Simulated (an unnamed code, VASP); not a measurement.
# K2S in two plane-wave programs

One calculation is typed for both programs; each brings its own data sets and cutoff. How far apart do they land? The cell is taken from a series of VASP runs on this material, whose earlier steps may have relaxed, scaled or displaced it; both programs get it as it stands.

Main program and level: unnamed code; plane waves, with VASP 6.6.1 beside it; elastic constants at LDA and zone-centre phonons at LDA.

### Step 1. The structure

It takes space group Fm-3m (No. 225, cubic). The conventional cell has a = 7.199 Å, b = 7.199 Å, c = 7.199 Å, α = 90.00°, β = 90.00°, γ = 90.00°. Nearest to K lie 4 S at 3.12 Å. Nearest to S lie 8 K at 3.12 Å. Farther neighbours and most contacts between anions are not listed.

### Step 2. VASP: elastic constants, LDA

Elastic constants are differences of stresses under small strains, so they test the stress and the mesh.

Lines of VASP's logs that name or quote its potential files are left out.

The input, INCAR:

```
SYSTEM = K2S
PREC = Accurate
ENCUT = 700
EDIFF = 1E-08
NELM = 100
ISMEAR = 0
SIGMA = 0.03
LREAL = .FALSE.
ALGO = Normal
GGA = CA
NBANDS = 18
LORBIT = 11
LWAVE = .FALSE.
LCHARG = .FALSE.
KPAR = 4
IBRION = 6
NFREE = 2
POTIM = 0.015
ISIF = 3
NSW = 1
```

The input, POSCAR:

```
K2S
1.0
    0.0000000000      3.5994272352      3.5994272352
    3.5994272352      0.0000000000      3.5994272352
    3.5994272352      3.5994272352      0.0000000000
K S
2 1
Direct
    0.7500000000      0.7500000000      0.7500000000
    0.2500000000      0.2500000000      0.2500000000
    0.0000000000      0.0000000000      0.0000000000
```

The input, KPOINTS:

```
Automatic mesh
0
Gamma
6 6 6
0 0 0
```

Potentials, in the order of the species: K_sv and S (LDA family, release 64).

Run with:

```sh
$ mpirun -np 4 vasp_std
```

Numbers of over 12 decimals in the logs are rounded to 6 here.

The program printed:

```text
[banner, memory and clock lines left out]
running    4 mpi-ranks, on    1 nodes
 distrk:  each k-point on    1 cores,    4 groups
 distr:  one band on    1 cores,    1 groups

 POSCAR found type information on POSCAR K S
 POSCAR found :  2 types and       3 ions
 LDA part: xc-table for (Slater(with rela. corr.)+CA(PZ))
 , standard interpolation
 POSCAR, INCAR and KPOINTS ok, starting setup
 FFT: planning ... GRIDC
 FFT: planning ... GRID_SOFT
 FFT: planning ... GRID
 WAVECAR not read
 entering main loop
       N       E                     dE             d eps       ncg     rms          rms(c)
DAV:   1     0.204027004966E+03    0.20403E+03   -0.12533E+04   576   0.146E+03
DAV:   2     0.732449557075E+01   -0.19670E+03   -0.18854E+03   588   0.388E+02
DAV:   3    -0.113078051966E+02   -0.18632E+02   -0.18574E+02  1014   0.902E+01
DAV:   4    -0.117797710667E+02   -0.47197E+00   -0.47164E+00   826   0.141E+01
DAV:   5    -0.117984284193E+02   -0.18657E-01   -0.18656E-01   960   0.184E+00    0.599E+00
DAV:   6    -0.105142280031E+02    0.12842E+01   -0.37571E+00   728   0.819E+00    0.520E+00
DAV:   7    -0.104222538633E+02    0.91974E-01   -0.89422E-01   742   0.344E+00    0.407E+00
DAV:   8    -0.104315815050E+02   -0.93276E-02   -0.36885E-01   620   0.262E+00    0.171E+00
DAV:   9    -0.104056764783E+02    0.25905E-01   -0.13628E-01   652   0.128E+00    0.525E-01
DAV:  10    -0.104073147259E+02   -0.16382E-02   -0.73938E-03   742   0.402E-01    0.137E-01
DAV:  11    -0.104072850882E+02    0.29638E-04   -0.93067E-04   752   0.108E-01    0.150E-01
DAV:  12    -0.104073043361E+02   -0.19248E-04   -0.79485E-05   700   0.422E-02    0.831E-02
DAV:  13    -0.104073070625E+02   -0.27264E-05   -0.37408E-05   868   0.294E-02    0.708E-03
DAV:  14    -0.104073073367E+02   -0.27422E-06   -0.17531E-06   728   0.115E-02    0.913E-03
DAV:  15    -0.104073072453E+02    0.91371E-07   -0.37929E-07   956   0.215E-03    0.641E-03
DAV:  16    -0.104073072271E+02    0.18219E-07   -0.95692E-08   638   0.150E-03    0.533E-04
DAV:  17    -0.104073072277E+02   -0.56093E-09   -0.90209E-09   458   0.611E-04
   1 F= -.10407307E+02 E0= -.10407307E+02  d E =-.687942E-21
[... from here on, the cycles between the ionic steps are left out ...]
   2 F= -.10404985E+02 E0= -.10404985E+02  d E =-.595998E-20
   3 F= -.10404427E+02 E0= -.10404427E+02  d E =-.286981E-14
   9 F= -.10406354E+02 E0= -.10406354E+02  d E =-.235316E-23
  10 F= -.10406354E+02 E0= -.10406354E+02  d E =-.224578E-24
  11 F= -.10406354E+02 E0= -.10406354E+02  d E =-.235877E-23
  12 F= -.10406354E+02 E0= -.10406354E+02  d E =-.235308E-23
  13 F= -.10406354E+02 E0= -.10406354E+02  d E =-.235292E-23
  14 F= -.10407084E+02 E0= -.10407084E+02  d E =-.101893E-22
  15 F= -.10407084E+02 E0= -.10407084E+02  d E =-.101574E-22
  16 F= -.10406996E+02 E0= -.10406996E+02  d E =-.761486E-21
 Finite differences progress:
  Degree of freedom:   8/  8
  Displacement:        1/  2
  Total:              15/ 16
 bond charge predicted
       N       E                     dE             d eps       ncg     rms          rms(c)
DAV:   1    -0.104048452265E+02    0.21506E-02   -0.87743E-01  1096   0.289E+00    0.399E-01
DAV:   2    -0.104072972785E+02   -0.24521E-02   -0.30843E-02  1298   0.749E-01    0.160E-01
DAV:   3    -0.104070839897E+02    0.21329E-03   -0.92058E-04  1588   0.135E-01    0.965E-02
DAV:   4    -0.104069947768E+02    0.89213E-04   -0.50339E-04  1312   0.839E-02    0.378E-02
DAV:   5    -0.104069964521E+02   -0.16753E-05   -0.38927E-05  1306   0.306E-02    0.119E-02
DAV:   6    -0.104069959884E+02    0.46370E-06   -0.25850E-06  1614   0.785E-03    0.697E-03
DAV:   7    -0.104069958425E+02    0.14591E-06   -0.10376E-06  1450   0.428E-03    0.316E-03
DAV:   8    -0.104069958867E+02   -0.44165E-07   -0.19654E-07  1208   0.172E-03    0.109E-03
DAV:   9    -0.104069958830E+02    0.36878E-08   -0.10917E-08  1104   0.522E-04
  17 F= -.10406996E+02 E0= -.10406996E+02  d E =-.758920E-21
 Finite differences progress:
  Degree of freedom:   8/  8
  Displacement:        2/  2
  Total:              16/ 16
```

From OUTCAR (step 2):

```text
ion  position               nearest neighbor table
   1  0.750  0.750  0.750-   3 3.12   3 3.12   3 3.12   3 3.12   2 3.60   2 3.60   2 3.60   2 3.60
                             2 3.60   2 3.60
   2  0.250  0.250  0.250-   3 3.12   3 3.12   3 3.12   3 3.12   1 3.60   1 3.60   1 3.60   1 3.60
                             1 3.60   1 3.60
   3  0.000  0.000  0.000-   1 3.12   1 3.12   1 3.12   1 3.12   2 3.12   2 3.12   2 3.12   2 3.12

  LATTYP: Found a face centered cubic cell.
 ALAT       =     7.1988544704

 Subroutine GETGRP returns: Found 48 space group operations
 (whereof 48 operations were pure point group operations)

The static configuration has the point symmetry O_h .

 Found     16 irreducible k-points:

   k-points           NKPTS =     16   k-points in BZ     NKDIM =     16   number of bands    NBANDS=     18

   dimension x,y,z NGX =    48 NGY =   48 NGZ =   48
   dimension x,y,z NGXF=    96 NGYF=   96 NGZF=   96

   ENCUT  =  700.0 eV  51.45 Ry    7.17 a.u.  10.98 10.98 10.98*2*pi/ulx,y,z

   NELECT =      24.0000    total number of electrons

 k-points in reciprocal lattice and weights: Automatic mesh
   0.00000000  0.00000000  0.00000000       0.005
   0.16666667  0.00000000  0.00000000       0.037
   0.33333333  0.00000000  0.00000000       0.037
   0.50000000  0.00000000  0.00000000       0.019
   0.16666667  0.16666667  0.00000000       0.028
   0.33333333  0.16666667  0.00000000       0.111
   0.50000000  0.16666667  0.00000000       0.111
  -0.33333333  0.16666667  0.00000000       0.111
  -0.16666667  0.16666667  0.00000000       0.056
[...]
-0.33333333  0.33333333  0.16666667       0.111
  -0.33333333  0.50000000  0.16666667       0.056

 average (electrostatic) potential at core
       1 -35.8672       2 -35.8672       3 -89.4069

 E-fermi :  -0.1218

 k-point     1 :       0.0000    0.0000    0.0000
  band No.  band energies     occupation
    ...
      8     -12.5437      2.00000
      9      -9.9521      2.00000
     10      -0.6141      2.00000
     11      -0.6139      2.00000
     12      -0.6139      2.00000
     13       1.9945      0.00000
     14       4.9416      0.00000
     15       4.9419      0.00000
     16       7.2523      0.00000
     17       7.2523      0.00000
    ...

 k-point     2 :       0.1667    0.0000    0.0000
  band No.  band energies     occupation
    ...
      8     -12.5682      2.00000
      9      -9.8686      2.00000
     10      -0.8030      2.00000
     11      -0.5683      2.00000
     12      -0.5682      2.00000
     13       2.5975      0.00000
     14       5.0060      0.00000
     15       5.0062      0.00000
     16       6.6300      0.00000
     17       7.3775      0.00000
    ...

 k-point     3 :       0.3333    0.0000    0.0000
  band No.  band energies     occupation
    ...
      8     -12.6328      2.00000
      9      -9.7179      2.00000
     10      -0.9903      2.00000
     11      -0.4753      2.00000
     12      -0.4753      2.00000
     13       3.6557      0.00000
     14       5.2258      0.00000
     15       5.2260      0.00000
     16       5.6705      0.00000
     17       7.2837      0.00000
    ...

  Total        0.0169607      0.0180531      0.0180531     -0.0000000     -0.0000000      0.0000000
  in kB        0.2913563      0.3101216      0.3101216     -0.0000000     -0.0000000      0.0000000
  external PRESSURE =       0.3038665 kB  Pullay stress =       0.0000000 kB

  energy-cutoff  :      700.00
  volume of cell :       93.27
      direct lattice vectors                 reciprocal lattice vectors
     0.000000000  3.599427235  3.599427235    -0.138910990  0.138910990  0.138910990
     3.599427235  0.000000000  3.599427235     0.138910990 -0.138910990  0.138910990
     3.599427235  3.599427235  0.000000000     0.138910990  0.138910990 -0.138910990

 POSITION                                       TOTAL-FORCE (eV/Angst)
 -----------------------------------------------------------------------------------
      5.39914      5.39914      5.39914        -0.020765      0.000000      0.000000
      1.79971      1.79971      1.79971        -0.020765      0.000000      0.000000
     -0.01500      0.00000      0.00000         0.041529      0.000000      0.000000
 -----------------------------------------------------------------------------------
    total drift:                               -0.000040      0.000000      0.000000

  FREE ENERGIE OF THE ION-ELECTRON SYSTEM (eV)
  ---------------------------------------------------
  free  energy   TOTEN  =       -10.4069958830 eV

  energy  without entropy=      -10.4069958830  energy(sigma->0) =      -10.40699588

  SYMMETRIZED ELASTIC MODULI (kBar)
 Direction    XX          YY          ZZ          XY          YZ          ZX
 --------------------------------------------------------------------------------
 XX         396.6158    156.1559    156.1559     -0.0000      0.0000      0.0000
 YY         156.1559    396.6158    156.1559     -0.0000      0.0000     -0.0000
 ZZ         156.1559    156.1559    396.6158      0.0000     -0.0000     -0.0000
 XY          -0.0000     -0.0000      0.0000    146.0586     -0.0000      0.0000
 YZ           0.0000      0.0000     -0.0000     -0.0000    146.0586      0.0000
 ZX           0.0000     -0.0000     -0.0000      0.0000      0.0000    146.0586
 --------------------------------------------------------------------------------

 Eigenvectors and eigenvalues of the dynamical matrix
 ----------------------------------------------------

   1 f  =    5.453892 THz    34.267813 2PiTHz  181.922248 cm-1    22.555474 meV
             X         Y         Z           dx          dy          dz
      5.399141  5.399141  5.399141     0.000000    0.000000    0.381281
      1.799714  1.799714  1.799714     0.000000    0.000000    0.381281
      0.000000  0.000000  0.000000     0.000000   -0.000000   -0.842169

   2 f  =    5.453892 THz    34.267813 2PiTHz  181.922248 cm-1    22.555474 meV
             X         Y         Z           dx          dy          dz
      5.399141  5.399141  5.399141    -0.351806   -0.146996    0.000000
      1.799714  1.799714  1.799714    -0.351806   -0.146996   -0.000000
      0.000000  0.000000  0.000000     0.777065    0.324684   -0.000000

   3 f  =    5.453892 THz    34.267813 2PiTHz  181.922248 cm-1    22.555474 meV
             X         Y         Z           dx          dy          dz
      5.399141  5.399141  5.399141    -0.146996    0.351806    0.000000
      1.799714  1.799714  1.799714    -0.146996    0.351806   -0.000000
      0.000000  0.000000  0.000000     0.324684   -0.777065    0.000000

   4 f  =    4.012103 THz    25.208785 2PiTHz  133.829340 cm-1    16.592716 meV
             X         Y         Z           dx          dy          dz
      5.399141  5.399141  5.399141     0.046156   -0.032165   -0.704865
      1.799714  1.799714  1.799714    -0.046156    0.032165    0.704865
      0.000000  0.000000  0.000000     0.000000   -0.000000   -0.000000

   5 f  =    4.012103 THz    25.208785 2PiTHz  133.829340 cm-1    16.592716 meV
             X         Y         Z           dx          dy          dz
      5.399141  5.399141  5.399141     0.668142   -0.225094    0.054023
      1.799714  1.799714  1.799714    -0.668142    0.225094   -0.054023
      0.000000  0.000000  0.000000     0.000000    0.000000    0.000000

   6 f  =    4.012103 THz    25.208785 2PiTHz  133.829340 cm-1    16.592716 meV
             X         Y         Z           dx          dy          dz
      5.399141  5.399141  5.399141     0.226838    0.669551   -0.015700
      1.799714  1.799714  1.799714    -0.226838   -0.669551    0.015700
      0.000000  0.000000  0.000000     0.000000   -0.000000   -0.000000

   7 f/i=    0.000395 THz     0.002483 2PiTHz    0.013180 cm-1     0.001634 meV
             X         Y         Z           dx          dy          dz
      5.399141  5.399141  5.399141     0.595292    0.015862   -0.000000
      1.799714  1.799714  1.799714     0.595292    0.015862    0.000000
      0.000000  0.000000  0.000000     0.539022    0.014362   -0.000000

   8 f/i=    0.000395 THz     0.002483 2PiTHz    0.013180 cm-1     0.001634 meV
             X         Y         Z           dx          dy          dz
      5.399141  5.399141  5.399141    -0.015862    0.595292    0.000000
      1.799714  1.799714  1.799714    -0.015862    0.595292   -0.000000
      0.000000  0.000000  0.000000    -0.014362    0.539022   -0.000000

   9 f/i=    0.000395 THz     0.002483 2PiTHz    0.013180 cm-1     0.001634 meV
             X         Y         Z           dx          dy          dz
      5.399141  5.399141  5.399141     0.000000    0.000000   -0.595504
      1.799714  1.799714  1.799714     0.000000    0.000000   -0.595504
      0.000000  0.000000  0.000000     0.000000   -0.000000   -0.539213

 ELASTIC MODULI CONTR FROM IONIC RELAXATION (kBar)
 Direction    XX          YY          ZZ          XY          YZ          ZX
 --------------------------------------------------------------------------------
 XX           0.0000      0.0000      0.0000      0.0000      0.0000      0.0000
 YY           0.0000      0.0000      0.0000      0.0000      0.0000      0.0000
 ZZ           0.0000      0.0000      0.0000      0.0000      0.0000      0.0000
 XY           0.0000      0.0000      0.0000    -48.8194      0.0000      0.0000
 YZ           0.0000      0.0000      0.0000      0.0000    -48.8194      0.0000
 ZX           0.0000      0.0000      0.0000      0.0000      0.0000    -48.8194
 --------------------------------------------------------------------------------

 TOTAL ELASTIC MODULI (kBar)
 Direction    XX          YY          ZZ          XY          YZ          ZX
 --------------------------------------------------------------------------------
 XX         396.6158    156.1559    156.1559     -0.0000      0.0000      0.0000
 YY         156.1559    396.6158    156.1559     -0.0000      0.0000     -0.0000
 ZZ         156.1559    156.1559    396.6158      0.0000     -0.0000     -0.0000
 XY          -0.0000     -0.0000      0.0000     97.2392      0.0000      0.0000
 YZ           0.0000      0.0000     -0.0000      0.0000     97.2392      0.0000
 ZX           0.0000     -0.0000     -0.0000      0.0000      0.0000     97.2392
 --------------------------------------------------------------------------------

 total charge
# of ion       s       p       d       tot
------------------------------------------
    1        1.968   5.563   0.044   7.575
    2        1.968   5.563   0.044   7.575
    3        1.316   2.401   0.000   3.717
--------------------------------------------------
tot          5.252  13.528   0.087  18.867

[... 3 further parts left out ...]
```

The last energy, forces, stress and levels in OUTCAR belong to the last displaced cell, not to the cell of POSCAR.

(Continued in part 2 of 2.)

[Lines on the potential files, build, host, timing and source positions are cut from VASP's logs without a mark.]

[Logs are printed without paths, hosts, clocks, repeated set-up lines and the standing remarks that a program may print on its own settings, such as how far it seeks lower states.]

[Hosts, paths, dates, database ids (printed as entryN), source tags and the programs' standing remarks are cut or masked in the printed files.]
